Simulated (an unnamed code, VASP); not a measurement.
**SnSeS: VASP beside the unnamed code**

One calculation is typed for both programs; each brings its own data sets. How far apart do they land? The cell is taken from a series of runs on this material, whose earlier steps may have relaxed, scaled, displaced or heated it; both programs get it as it stands.

Method: plane waves, with VASP 6.6.1 beside it; PBEsol, in the unnamed code.

**1. Set-up**

The structure is trigonal, space group P3m1 (No. 156). Conventional cell: a = 3.731 Å, b = 3.731 Å, c = 6.024 Å, α = 90.00°, β = 90.00°, γ = 120.00°. Sn has 3 S at 2.60 Å and 3 Se at 2.68 Å nearest. Nearest to Se lie 3 Sn at 2.68 Å. Nearest to S lie 3 Sn at 2.60 Å. Farther neighbours and most contacts between anions are not listed.

**2. The unnamed code: zone-centre phonons, PBEsol**

The unnamed code runs on its PAW soft_1 files.

Second derivatives magnify differences that forces hide, and they need a tight electronic threshold.

input.yaml reads:

```yaml
crystal:
  lattice:
    - [3.7308635641, -2.864e-07, 0.0]
    - [-1.865431534, 3.2310227677, 0.0]
    - [0.0, 0.0, 6.0237483438]
  atoms:
    - { symbol: Sn, position: [0.3333333333, 0.6666666667, 0.0079133683] }
    - { symbol: Se, position: [0.0, 0.0, 0.741963777] }
    - { symbol: S, position: [0.6666666667, 0.3333333333, 0.2501238546] }
kpoints:
  mp_grid: { grid: [9, 9, 4] }
hamiltonian:
  xc: pbesol
  pseudopotentials: { kind: paw, paw: { folder: soft_1 }, xc_functional: pbe }
scf:
  occupations: { method: fixed }
output:
  eigenvalues: true
phonons:
  method: dfpt
  qmesh: [3, 3, 1]
  temperatures: { t_max: 1000, t_step: 50 }
  qpath:
    path:
      - [[0.0, 0.0, 0.0], [0.5, 0.0, 0.0], [0.33333333, 0.33333333, 0.0], [0.0, 0.0, 0.0], [0.0, 0.0, 0.5], [0.5, 0.0, 0.5], [0.33333333, 0.33333333, 0.5], [0.0, 0.0, 0.5]]
      - [[0.5, 0.0, 0.5], [0.5, 0.0, 0.0]]
      - [[0.33333333, 0.33333333, 0.5], [0.33333333, 0.33333333, 0.0]]
    npoints: 10
```

The run is started by

```console
dft run input.yaml --threads 4 --pin off --max-ram 10240MiB --backend cpu --events-out ev --progress --plain --runs-dir out
```

Numbers of over 12 decimals in the logs are rounded to 6 here.

Log:

```text
Engine: dft, aarch64-unknown-linux-gnu
Pseudopotentials: kind: paw
Pseudopotential: Sn, paw, valence charge 14, recommended cutoff 420 eV (normal), soft_1/Sn.paw
Pseudopotential: Se, paw, valence charge 16, recommended cutoff 420 eV (normal), soft_1/Se.paw
Pseudopotential: S, paw, valence charge 6, recommended cutoff 420 eV (normal), soft_1/S.paw
Functional definition: PBEsol
  exchange = pbesol_x
  correlation = pbesol_c
Crystal: 3 atoms, lattice volume = 72.613 Å³
Basis set: ecut = 420 eV, 1389 PW (Γ), exchange–correlation on 50×50×90 points (8 copies of the dense FFT grid, shifted against one another)
Bands: 22, of which v1, the nominal top of the filled ones, is band 18 counted from 1 (17 counted from 0)
Symmetry: 6 space group operations
k-points: 43 of 324 (time reversal used)
Non-local potential: Sn, projectors of the file, l = 0: 2, l = 1: 2, l = 2: 2, l = 3: 1
Non-local potential: Se, projectors of the file, l = 0: 2, l = 1: 2, l = 2: 3, l = 3: 1
Non-local potential: S, projectors of the file, l = 0: 2, l = 1: 2, l = 2: 1
PAW form: soft (Blöchl's): semilocal exchange-correlation on the pseudo side does not see the compensation charge
PAW frozen core: Sn, regenerated for the run's functional, and the local potential with it (the file was generated under x = pbe(κ = 0.804, μ = 0.219515), c = pbe(β = 0.066725))
PAW frozen core: Se, regenerated for the run's functional, and the local potential with it (the file was generated under x = pbe(κ = 0.804, μ = 0.219515), c = pbe(β = 0.066725))
PAW frozen core: S, regenerated for the run's functional, and the local potential with it (the file was generated under x = pbe(κ = 0.804, μ = 0.219515), c = pbe(β = 0.066725))
PAW one-centre angular grid: Sn, 590 points (default); XC on 64 Gauss nodes
PAW one-centre angular grid: Se, 590 points (default); XC on 64 Gauss nodes
PAW one-centre angular grid: S, 110 points (default); XC on 64 Gauss nodes
Initial density: superposition of atomic densities (chi_scale 0.1, normalization cell, long waves kept (reshape's long-wave potential 0.08 eV rms))
Initial wavefunctions: pseudopotential atomic-orbital guess
Functional: x = pbesol(κ = 0.804, μ = 0.123457), c = pbesol(β = 0.046)
SCF iter   1: F=—  HF=-12260.473722 eV  |F-HF|=—  |Δ(HF+E_count)|=         —  Δρ=3.38e-2  dr2=1.60e0  ethr=3.10e-3  ⟨swp⟩=5.0  Hψ=3979  notcnv=0  defer=82
preconditioner: auto → Resta (q_TF=auto, 2.427 Å⁻¹)  ε∞=2.9  [insulator: Δε(μ)=0.599 eV  Ē_g=16.039 eV  n_scr=22 (ndim 8)  ℏωp=22.2 eV  f_vac=0.019  ε∞_Penn≈2.9]
SCF iter   2: F=—  HF=-12260.101698 eV  |F-HF|=—  |Δ(HF+E_count)|=   3.72e-1  Δρ=1.62e-2  dr2=1.48e-1  ethr=3.10e-3  ⟨swp⟩=2.2  Hψ=1524  notcnv=0  defer=63
SCF iter   3: F=—  HF=-12260.068695 eV  |F-HF|=—  |Δ(HF+E_count)|=   3.30e-2  Δρ=6.68e-3  dr2=2.26e-2  ethr=4.10e-4  ⟨swp⟩=2.5  Hψ=1495  notcnv=0  defer=83
SCF iter   4: F=—  HF=-12260.065373 eV  |F-HF|=—  |Δ(HF+E_count)|=   3.32e-3  Δρ=1.47e-3  dr2=1.83e-3  ethr=6.27e-5  ⟨swp⟩=2.2  Hψ=1766  notcnv=0  defer=86
SCF iter   5: F=—  HF=-12260.065385 eV  |F-HF|=—  |Δ(HF+E_count)|=   1.20e-5  Δρ=4.28e-4  dr2=1.26e-4  ethr=5.07e-6  ⟨swp⟩=2.0  Hψ=1806  notcnv=0  defer=86
SCF iter   6: F=—  HF=-12260.065517 eV  |F-HF|=—  |Δ(HF+E_count)|=   1.33e-4  Δρ=1.19e-4  dr2=1.16e-5  ethr=3.51e-7  ⟨swp⟩=2.0  Hψ=1264  notcnv=0  defer=84
SCF iter   7: F=—  HF=-12260.065533 eV  |F-HF|=—  |Δ(HF+E_count)|=   1.60e-5  Δρ=2.68e-5  dr2=7.11e-7  ethr=3.21e-8  ⟨swp⟩=3.0  Hψ=1718  notcnv=0
SCF iter   8: F=—  HF=-12260.065535 eV  |F-HF|=—  |Δ(HF+E_count)|=   1.25e-6  Δρ=1.11e-5  dr2=1.43e-7  ethr=1.98e-9  ⟨swp⟩=2.0  Hψ=1720  notcnv=0
SCF iter   9: F=—  HF=-12260.065535 eV  |F-HF|=—  |Δ(HF+E_count)|=   1.50e-7  Δρ=2.88e-6  dr2=9.97e-9  ethr=3.96e-10  ⟨swp⟩=2.0  Hψ=1720  notcnv=0
SCF iter  10: F=—  HF=-12260.065535 eV  |F-HF|=—  |Δ(HF+E_count)|=   1.56e-8  Δρ=9.10e-7  dr2=7.93e-10  ethr=2.77e-11  ⟨swp⟩=2.7  Hψ=1492  notcnv=0
SCF iter  11: F=—  HF=-12260.065535 eV  |F-HF|=—  |Δ(HF+E_count)|=  9.02e-10  Δρ=2.18e-7  dr2=5.28e-11  ethr=2.20e-12  ⟨swp⟩=2.0  Hψ=1720  notcnv=0
SCF iter  12: F=-12260.065535 eV  HF=-12260.065535 eV  |F-HF|=1.82e-12  |Δ(HF+E_count)|=  4.55e-11  Δρ=7.13e-8  dr2=5.32e-12  ethr=1.00e-12  ⟨swp⟩=9.5  Hψ=5686  notcnv=0
SCF 1 converged in 12 iterations: F = -12260.065535 eV  dr2 = 5.32e-12
  greatest PAW one-centre occupation: 1.000 electrons in one spin orbital (limit 2), on the Se atom at site 1 (counted from 0), in its partial waves of l = 2
NSCF: frozen V_eff on 43 k-points
NSCF: frozen V_eff on 95 k-points
DFPT response loops at q = (0, 0, 0) (fractional): preconditioner auto → Resta (q_TF=auto, 2.427 Å⁻¹)  ε∞=8.3 (no band partly filled); β = 1.00, the filter's whole step (`scf.mixing.beta` (0.50) is not read by the response loops at its default; to damp them type it under 1.00, their step now; it binds the ground state too); Broyden in place of MSR1
NSCF: frozen V_eff on 360 k-points
DFPT response loops at q = (0, 0.333333, 0) (fractional): mixed as the last ones told, above
NSCF: frozen V_eff on 342 k-points
DFPT response loops at q = (0.333333, 0.333333, 0) (fractional): mixed as the last ones told, above
SCF converged after 12 iterations
Free energy (F): -12260.065535 eV
Harris-Foulkes:  -12260.065535 eV  (|F-HF|=1.82e-12)
Internal energy: -12260.065535 eV  (E = F + TS)
E sigma→0 (E₀):  -12260.065535 eV
Fermi energy:    7.232735 eV
--- Per-component energies (eV) ---
  E_band       = -499.922022
  E_kinetic    = 384.760904
  E_local      = -4456.726766  (includes V_loc(G=0)·N_el)
  E_nonlocal   = -170.875257
  E_hartree    = 2260.547999
  E_xc         = -296.502118
  E_vxc        = -252.464267  (∫ρ·V_xc dr)
  E_paw        = -6976.714120  (= ΣΔE_a)
  E_vpaw       = -525.712538  (= ΣTr[D̂ρ^β])
  E_aug_tail   = -0.000079  (compensation charges beyond the density's cutoff)
  E_ewald      = -3005.911339
  E_core_change = 1.355241  (= ΣΔE_core)
  E_smearing   = -0.000000  (= −TS)
  E_closure    = -0.000000  (closes the sum)
  Σ components = -12260.065535   (vs F -12260.065535, Δ=0.00e0)
--- Band table (eV; the first three rows and the last of 43) ---
  k-point 0: bands = [... 14 lower, 6.2564, 7.0824, 7.1346, 7.1346, 8.4562, 10.4406, 12.1257, 12.1257]
  k-point 1: bands = [... 14 lower, 6.2403, 6.2403, 7.1820, 7.1820, 9.2739, 10.4764, 11.9802, 11.9802]
  k-point 2: bands = [... 14 lower, 6.2255, 6.2255, 7.2290, 7.2290, 9.7670, 10.4995, 11.8434, 11.8434]
  k-point 42: bands = [... 14 lower, 3.0949, 3.4815, 6.6921, 6.8575, 9.7502, 11.8996, 11.9446, 13.5593]
--- Phonons (Γ-DFPT): 6 representative perturbations + reference (Σ response iterations 18) ---
  ASR residual: 6.593e-5 → 0.000e0 eV/Å²; symmetrization residual: 1.812e-5 eV/Å²
  ASR residual per site (eV/Å²): 1.58e-5 6.59e-5 2.04e-5
  Γ frequencies (cm⁻¹): 0.00 0.00 0.00 141.54 141.54 188.29 188.29 219.22 309.34
--- Phonons (arbitrary-q DFPT): 3 irreducible q on the 3×3×1 mesh ---
  q = [0.0000, 0.0000, 0.0000] (star 1, of the zone-centre solve; hermiticity 1.13e-6, symmetrization 5.63e-7): -0.00 0.00 0.00 141.54 141.54 188.29 188.29 219.22 309.34
  q = [0.0000, 0.3333, 0.0000] (star 6, 9 solved perturbations on 180 of 324 k-point pairs; hermiticity 3.59e-5, symmetrization 8.47e-7): 50.55 69.50 123.24 133.93 178.24 199.43 202.88 252.62 282.16
  q = [0.3333, 0.3333, 0.0000] (star 2, 6 solved perturbations in 714 linear systems a pass and spin channel, the states on 171 of 324 k-point pairs; hermiticity 2.64e-5, symmetrization 1.32e-5): 59.12 112.29 128.48 164.48 166.01 187.95 232.59 247.46 267.36
  sum rule: each row above includes the acoustic sum rule's correction from the zone centre's row sums; it moved no ω² by more than (0.48 cm⁻¹)²
  mesh force constants: q→R imaginary residual 0.00e0; ASR residual 6.593e-5 → 0.000e0 eV/Å²; symmetrization residual 7.105e-15 eV/Å²
  interpolated dispersion: 93 rows × 9 modes
  density of states and harmonic sums: on the 21×21×10 q-mesh, interpolated from the force constants of a 3×3×1 supercell (no non-analytic term)
  largest difference from the sums on the solved wave vectors: F 7.07e-2 eV, S 9.83e-5 and C_V 2.76e-5 eV/K
  zero-point energy: 0.092442 eV/cell   skipped modes (ω ≤ 0): 10, of them read as no rigid motion or as one in doubt: 7 (1.224e-2 modes/cell left out, lowest -16.45 cm⁻¹)   left out of the sums: 1.44e-3 of the cell's modes: C_V's classical limit lies that fraction below 3 k_B per atom; for a crystal, a wire or a layer, F and S can be off by more, and a phonons.interpolated_qmesh denser along its periods is the remedy for the sampling
```

Run time: 2.1 min. Hardware: 4 threads of Arm Neoverse V1, shared host; peak memory 1 GiB.

The column dr2 measures how far the density is from self-consistency, as an energy; F and HF (Harris–Foulkes) agree once it is small.

(Part 1 of 2 ends here.)

[Lines on the potential files, build, host, timing and source positions are cut from VASP's logs without a mark.]

[Logs are printed without paths, hosts, clocks, repeated set-up lines and the standing remarks that a program may print on its own settings, such as how far it seeks lower states.]

[Hosts, paths, dates, database ids (printed as entryN), source tags and the programs' standing remarks are cut or masked in the printed files.]

[VASP runs that did not converge can be left out without a line of their own.]
